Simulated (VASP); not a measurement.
# Pd4S4O15 (a cell with a defect) in VASP: single point with PBEsol

Aim: the single point of Pd4S4O15 (a cell with a defect) with PBEsol.

All numbers are computed with VASP 6.6.1; they aren't measurements. Logs are shortened: lines on timing, memory, paths and dates and some standing lists are left out, and cuts for length are marked.

### 1 The cell of the first run

The cell holds a defect, 23 atoms: a = 7.319 Å, b = 6.358 Å, c = 7.604 Å, α = 90.00°, β = 101.03°, γ = 90.00°.

### 2 Single point, PBEsol

INCAR reads:

```
SYSTEM = Pd4S4O15
ALGO = Normal ; EDIFF = 1E-7
ENCUT = 520 ; GGA = PS
ISIF = 2 ; ISMEAR = -1
LASPH = .True. ; LCHARG = .True.
LELF = .True. ; LREAL = Auto
LVHAR = .True. ; LWAVE = .False.
NBANDS = 94 ; NELECT = 152.0
NELM = 80 ; PREC = Accurate
SIGMA = 0.01
```

KPOINTS reads:

```
Automatic mesh
0
Gamma
  1 1 1
  0.25 0.25 0.25
```

POSCAR reads:

```
Pd4S4O15
1.0
    7.3186586700      0.0000000000     -0.0214538700
    0.0000000000      6.3575052000      0.0000000000
   -1.4326544700      0.0000000000      7.4682982800
Pd S O
4 4 15
Direct
    0.2498895140      0.7452348935      0.4975406454
    0.7619411707      0.2555911234      0.5047672223
    0.2502342953      0.2501178596      0.0004558040
    0.7251054949      0.7341954339      0.0413229968
   -0.0009288778      0.0743983020      0.2565232737
    0.5271741569      0.5946742021      0.2303769782
   -0.0059629116      0.9162823636      0.7632917773
    0.4940042591      0.4236054378      0.7504572132
    0.3395219690      0.4967293541      0.1537625301
    0.8163293345      0.9604066031      0.2248137670
    0.1681373685      0.9369761347      0.2923050932
    0.6783689908      0.4295877455      0.2886392952
    0.1775180894      0.0287060249      0.8164114108
    0.6568665730      0.5613865420      0.8163104416
    0.3154378112      0.5424027561      0.7006869383
    0.8340143810      0.0682493433      0.7129913271
    0.0153503041      0.7851606498      0.6038406381
    0.5261554994      0.3062642756      0.5890545710
    0.4740449567      0.2706077715      0.8960165666
    0.9549698024      0.7916460991      0.9159725501
    0.9965882239      0.2122056656      0.4172382824
    0.0190162509      0.2107148233      0.1005916442
    0.4904894027      0.7232933748      0.3865187396
```

Potentials or basis: VASP PAW PBE potentials, release 64 (Pd, S, O).

Command:

```
$ cat potpaw_PBE.64/Pd/POTCAR potpaw_PBE.64/S/POTCAR potpaw_PBE.64/O/POTCAR > POTCAR
$ mpirun -np 1 vasp_std > vasp.out
```

OUTCAR:

```text
SYSTEM = Pd4S4O15
   EDIFF = 1E-7
   ENCUT = 520
   GGA = PS
   ISIF = 2
   ISMEAR = -1
   LASPH = .True.
   LREAL = Auto
   NELECT = 152.0
   NELM = 80
   PREC = Accurate

 ion  position               nearest neighbor table
   1  0.250  0.745  0.498-  11 1.98  15 2.00  17 2.05  23 2.10
   2  0.762  0.256  0.505-  16 1.97  21 1.98  12 1.98  18 1.98   5 3.03
   3  0.250  0.250  0.000-  19 1.96  13 1.98   9 1.99  22 2.00   8 3.05
   4  0.725  0.734  0.041-  14 2.01  10 2.03  20 2.12   6 2.40
   5  0.999  0.074  0.257-  11 1.50  22 1.50  10 1.50  21 1.51   2 3.03
   6  0.527  0.595  0.230-  23 1.51   9 1.52  12 1.53   4 2.40
   7  0.994  0.916  0.763-  20 1.48  17 1.50  13 1.51  16 1.51
   8  0.494  0.424  0.750-  14 1.49  18 1.49  15 1.49  19 1.50   3 3.05
   9  0.340  0.497  0.154-   6 1.52   3 1.99
  10  0.816  0.960  0.225-   5 1.50   4 2.03
  11  0.168  0.937  0.292-   5 1.50   1 1.98
  12  0.678  0.430  0.289-   6 1.53   2 1.98
  13  0.178  0.029  0.816-   7 1.51   3 1.98
  14  0.657  0.561  0.816-   8 1.49   4 2.01
  15  0.315  0.542  0.701-   8 1.49   1 2.00
  16  0.834  0.068  0.713-   7 1.51   2 1.97
  17  0.015  0.785  0.604-   7 1.50   1 2.05
  18  0.526  0.306  0.589-   8 1.49   2 1.98
  19  0.474  0.271  0.896-   8 1.50   3 1.96
  20  0.955  0.792  0.916-   7 1.48   4 2.12
  21  0.997  0.212  0.417-   5 1.51   2 1.98
  22  0.019  0.211  0.101-   5 1.50   3 2.00
  23  0.490  0.723  0.387-   6 1.51   1 2.10

  LATTYP: Found a simple monoclinic cell.
 ALAT       =     7.3186901148
 B/A-ratio  =     0.8686670839
 C/A-ratio  =     1.0390480816
 COS(beta)  =    -0.1912744171

  Lattice vectors:

 A1 = (   7.3186586700,   0.0000000000,  -0.0214538700)
 A2 = (   0.0000000000,   6.3575052000,   0.0000000000)
 A3 = (  -1.4326544700,   0.0000000000,   7.4682982800)

Analysis of symmetry for initial positions (statically):
=====================================================================
 Subroutine PRICEL returns:
 Original cell was already a primitive cell.

 Routine SETGRP: Setting up the symmetry group for a
 simple monoclinic supercell.

 Subroutine GETGRP returns: Found  1 space group operations
 (whereof  1 operations were pure point group operations)
 out of a pool of  4 trial point group operations.

The static configuration has the point symmetry C_1 .

Analysis of symmetry for dynamics (positions and initial velocities):
=====================================================================
 Subroutine PRICEL returns:
 Original cell was already a primitive cell.
[... 139 lines left out ...]
   NUPDOWN=      -1.0000    fix difference up-down
   EMIN   =  10.00;   EMAX   =-10.00  energy-range for DOS
   EFERMI =   0.00;   METHOD = LEGACY
   ISMEAR =    -1;   SIGMA  =   0.01  broadening in eV -4-tet -1-fermi 0-gaus
   EFERMI_NEDOS =   21; number of points for ismear=-14 and -15
   IALGO  =     38    algorithm
   IMIX   =      4    mixing-type and parameters
     AMIX     =   0.40;   BMIX     =  1.00
     AMIX_MAG =   1.60;   BMIX_MAG =  1.00
  volume/ion in A,a.u.               =      15.10       101.90
  Fermi-wavevector in a.u.,A,eV,Ry     =   1.242961  2.348856 21.020348  1.544952
  Thomas-Fermi vector in A             =   2.377293
   LORBIT       =      0    0 simple, 1 ext, 2 COOP (PROOUT), +10 PAW based schemes
   GGA     = PS    functional components
   LHFCALC =     F    Hartree Fock is set to
   AEXX    =    0.0000 exact exchange contribution
   IVDW    =     0    specifies the selected vdW correction
   LEPSILON=     F    determine dielectric tensor
   LRPA    =     F    only Hartree local field effects (RPA)
 non-spin polarized calculation
  energy-cutoff  :      520.00
  volume of cell :      347.29
 maximum number of plane-waves:      9356
 NGX is ok and might be reduce to    54
   NGX = 27   NGY = 23   NGZ = 29

 number of electron     151.9999984 magnetization

 Free energy of the ion-electron system (eV)
  ---------------------------------------------------
  ext. energy  EPLUGINS =         0.00000000
  ---------------------------------------------------
  free energy    TOTEN  =      -143.68216332 eV

  energy without entropy =     -143.67174942  energy(sigma->0) =     -143.67695637

 E-fermi :   0.8833     XC(G=0):  -8.9847

 val. band max:        0.8647338553   @ k =   0.2500   0.2500   0.2500
 cond. band min:       0.9067533695   @ k =  -0.2500   0.2500  -0.2500
 fundamental gap:      0.0420195142
 Fermi energy:         0.8833236767

 k-point     1 :       0.2500    0.2500    0.2500
  band No.  band energies     occupation
      1     -22.9371      2.00000
      2     -22.8749      2.00000
      3     -22.5637      2.00000
      4     -21.7370      2.00000
      5     -19.0684      2.00000
      6     -18.9477      2.00000
[... 80 lines left out ...]
     87       8.2107      0.00000
     88       8.2888      0.00000

 k-point     2 :      -0.2500    0.2500   -0.2500
  band No.  band energies     occupation
      1     -22.9359      2.00000
      2     -22.8761      2.00000
      3     -22.5636      2.00000
      4     -21.7375      2.00000
      5     -19.0676      2.00000
      6     -18.9413      2.00000
[... 80 lines left out ...]
     87       8.0136      0.00000
     88       8.4235      0.00000
 [bands above 88 left out]

------------------------ aborting loop because EDIFF is reached ----------------------------------------

  FORCE on cell =-STRESS in cart. coord.  units (eV):
  Direction    XX          YY          ZZ          XY          YZ          ZX
  --------------------------------------------------------------------------------------
  -------------------------------------------------------------------------------------
  Total      -24.2296981    -20.0987414    -23.5437214     -1.1193139      0.2342547      4.4735235
  in kB     -111.7797157    -92.7222283   -108.6150753     -5.1637699      1.0806954     20.6378626
  external PRESSURE =    -104.3723398 kB  Pullay stress =       0.0000000 kB

 VOLUME and BASIS-vectors are now :
 -----------------------------------------------------------------------------
  energy-cutoff  :      520.00
  volume of cell :      347.29
      direct lattice vectors                 reciprocal lattice vectors
     7.318658670  0.000000000 -0.021453870     0.136713938  0.000000000  0.026226033
     0.000000000  6.357505200  0.000000000     0.000000000  0.157294405  0.000000000
    -1.432654470  0.000000000  7.468298280     0.000392732  0.000000000  0.133974650

 POSITION                                       TOTAL-FORCE (eV/Angst)
 -----------------------------------------------------------------------------------
      1.11605      4.73783      3.71042         0.013476      0.068518     -0.006986
      4.85323      1.62492      3.75341         0.018165      0.180842     -0.001407
      1.83073      1.59013     -0.00196         0.045337      0.025167     -0.028181
      5.24760      4.66765      0.29306         0.128751      0.173919      0.003020
      6.94435      0.47299      1.89436         0.079812      0.018408      0.145526
      3.52816      3.78064      1.70921        -0.131289     -0.206216      0.197121
[... 15 lines left out ...]
     -0.00494      1.33962      0.75084        -0.001744     -0.067947      0.041962
      3.03598      4.59834      2.87611         0.084473     -0.023288     -0.136810
 -----------------------------------------------------------------------------------
    total drift:                                0.002806      0.010921      0.006245

  FREE ENERGIE OF THE ION-ELECTRON SYSTEM (eV)
  ---------------------------------------------------
  free  energy   TOTEN  =      -143.6821633173 eV

  energy  without entropy=     -143.6717494204  energy(sigma->0) =     -143.67695637
```

OSZICAR:

```text
N       E                     dE             d eps       ncg     rms          rms(c)
DAV:   1     0.118651540869E+04    0.11865E+04   -0.79503E+04   376   0.151E+03
DAV:   2    -0.582064326661E+02   -0.12447E+04   -0.11975E+04   450   0.357E+02
DAV:   3    -0.162938509243E+03   -0.10473E+03   -0.10343E+03   416   0.111E+02
[... 20 lines left out ...]
DAV:  24    -0.143682173847E+03    0.53250E-04   -0.86065E-05   440   0.314E-02    0.384E-02
DAV:  25    -0.143682164704E+03    0.91436E-05   -0.18972E-05   440   0.171E-02    0.162E-02
DAV:  26    -0.143682163456E+03    0.12476E-05   -0.99935E-06   432   0.921E-03    0.725E-03
DAV:  27    -0.143682163389E+03    0.66637E-07   -0.38114E-06   368   0.447E-03    0.578E-03
DAV:  28    -0.143682163317E+03    0.72048E-07   -0.76073E-07   272   0.188E-03
   1 F= -.14368216E+03 E0= -.14367696E+03  d E =-.104139E-01
```

Wall time 2.2 min (1 thread of AMD EPYC 9R45 (Zen 5), shared host); peak memory 0.36 GiB.

What came out:

| Item | Value |
| --- | --- |
| Free energy | -143.6822 eV |
| Largest force | 0.314 eV/Å |

Forces in eV/Å, atoms in the order of the input:
```
Pd   0.013  0.069 -0.007
Pd   0.018  0.181 -0.001
Pd   0.045  0.025 -0.028
Pd   0.129  0.174  0.003
S    0.080  0.018  0.146
S   -0.131 -0.206  0.197
S    0.098  0.183 -0.213
S    0.031  0.044 -0.182
O    0.078  0.116  0.036
O    0.076 -0.038 -0.013
O   -0.125  0.029 -0.108
O   -0.067  0.087 -0.078
O   -0.144 -0.137  0.004
O   -0.100 -0.144  0.050
O    0.030 -0.070  0.051
O    0.091 -0.214  0.077
O    0.030  0.019  0.145
O   -0.022  0.001  0.095
O   -0.014  0.058 -0.046
O   -0.120  0.020  0.000
O   -0.079 -0.123 -0.032
O   -0.002 -0.068  0.042
O    0.084 -0.023 -0.137
```

Caveat: the cell carries a net charge on a neutralising background, which shifts energy and pressure; the cell is charged against a uniform background, so pressure and absolute levels hang on convention; the PAW data sets were made with another functional, which shifts forces and pressure a little.
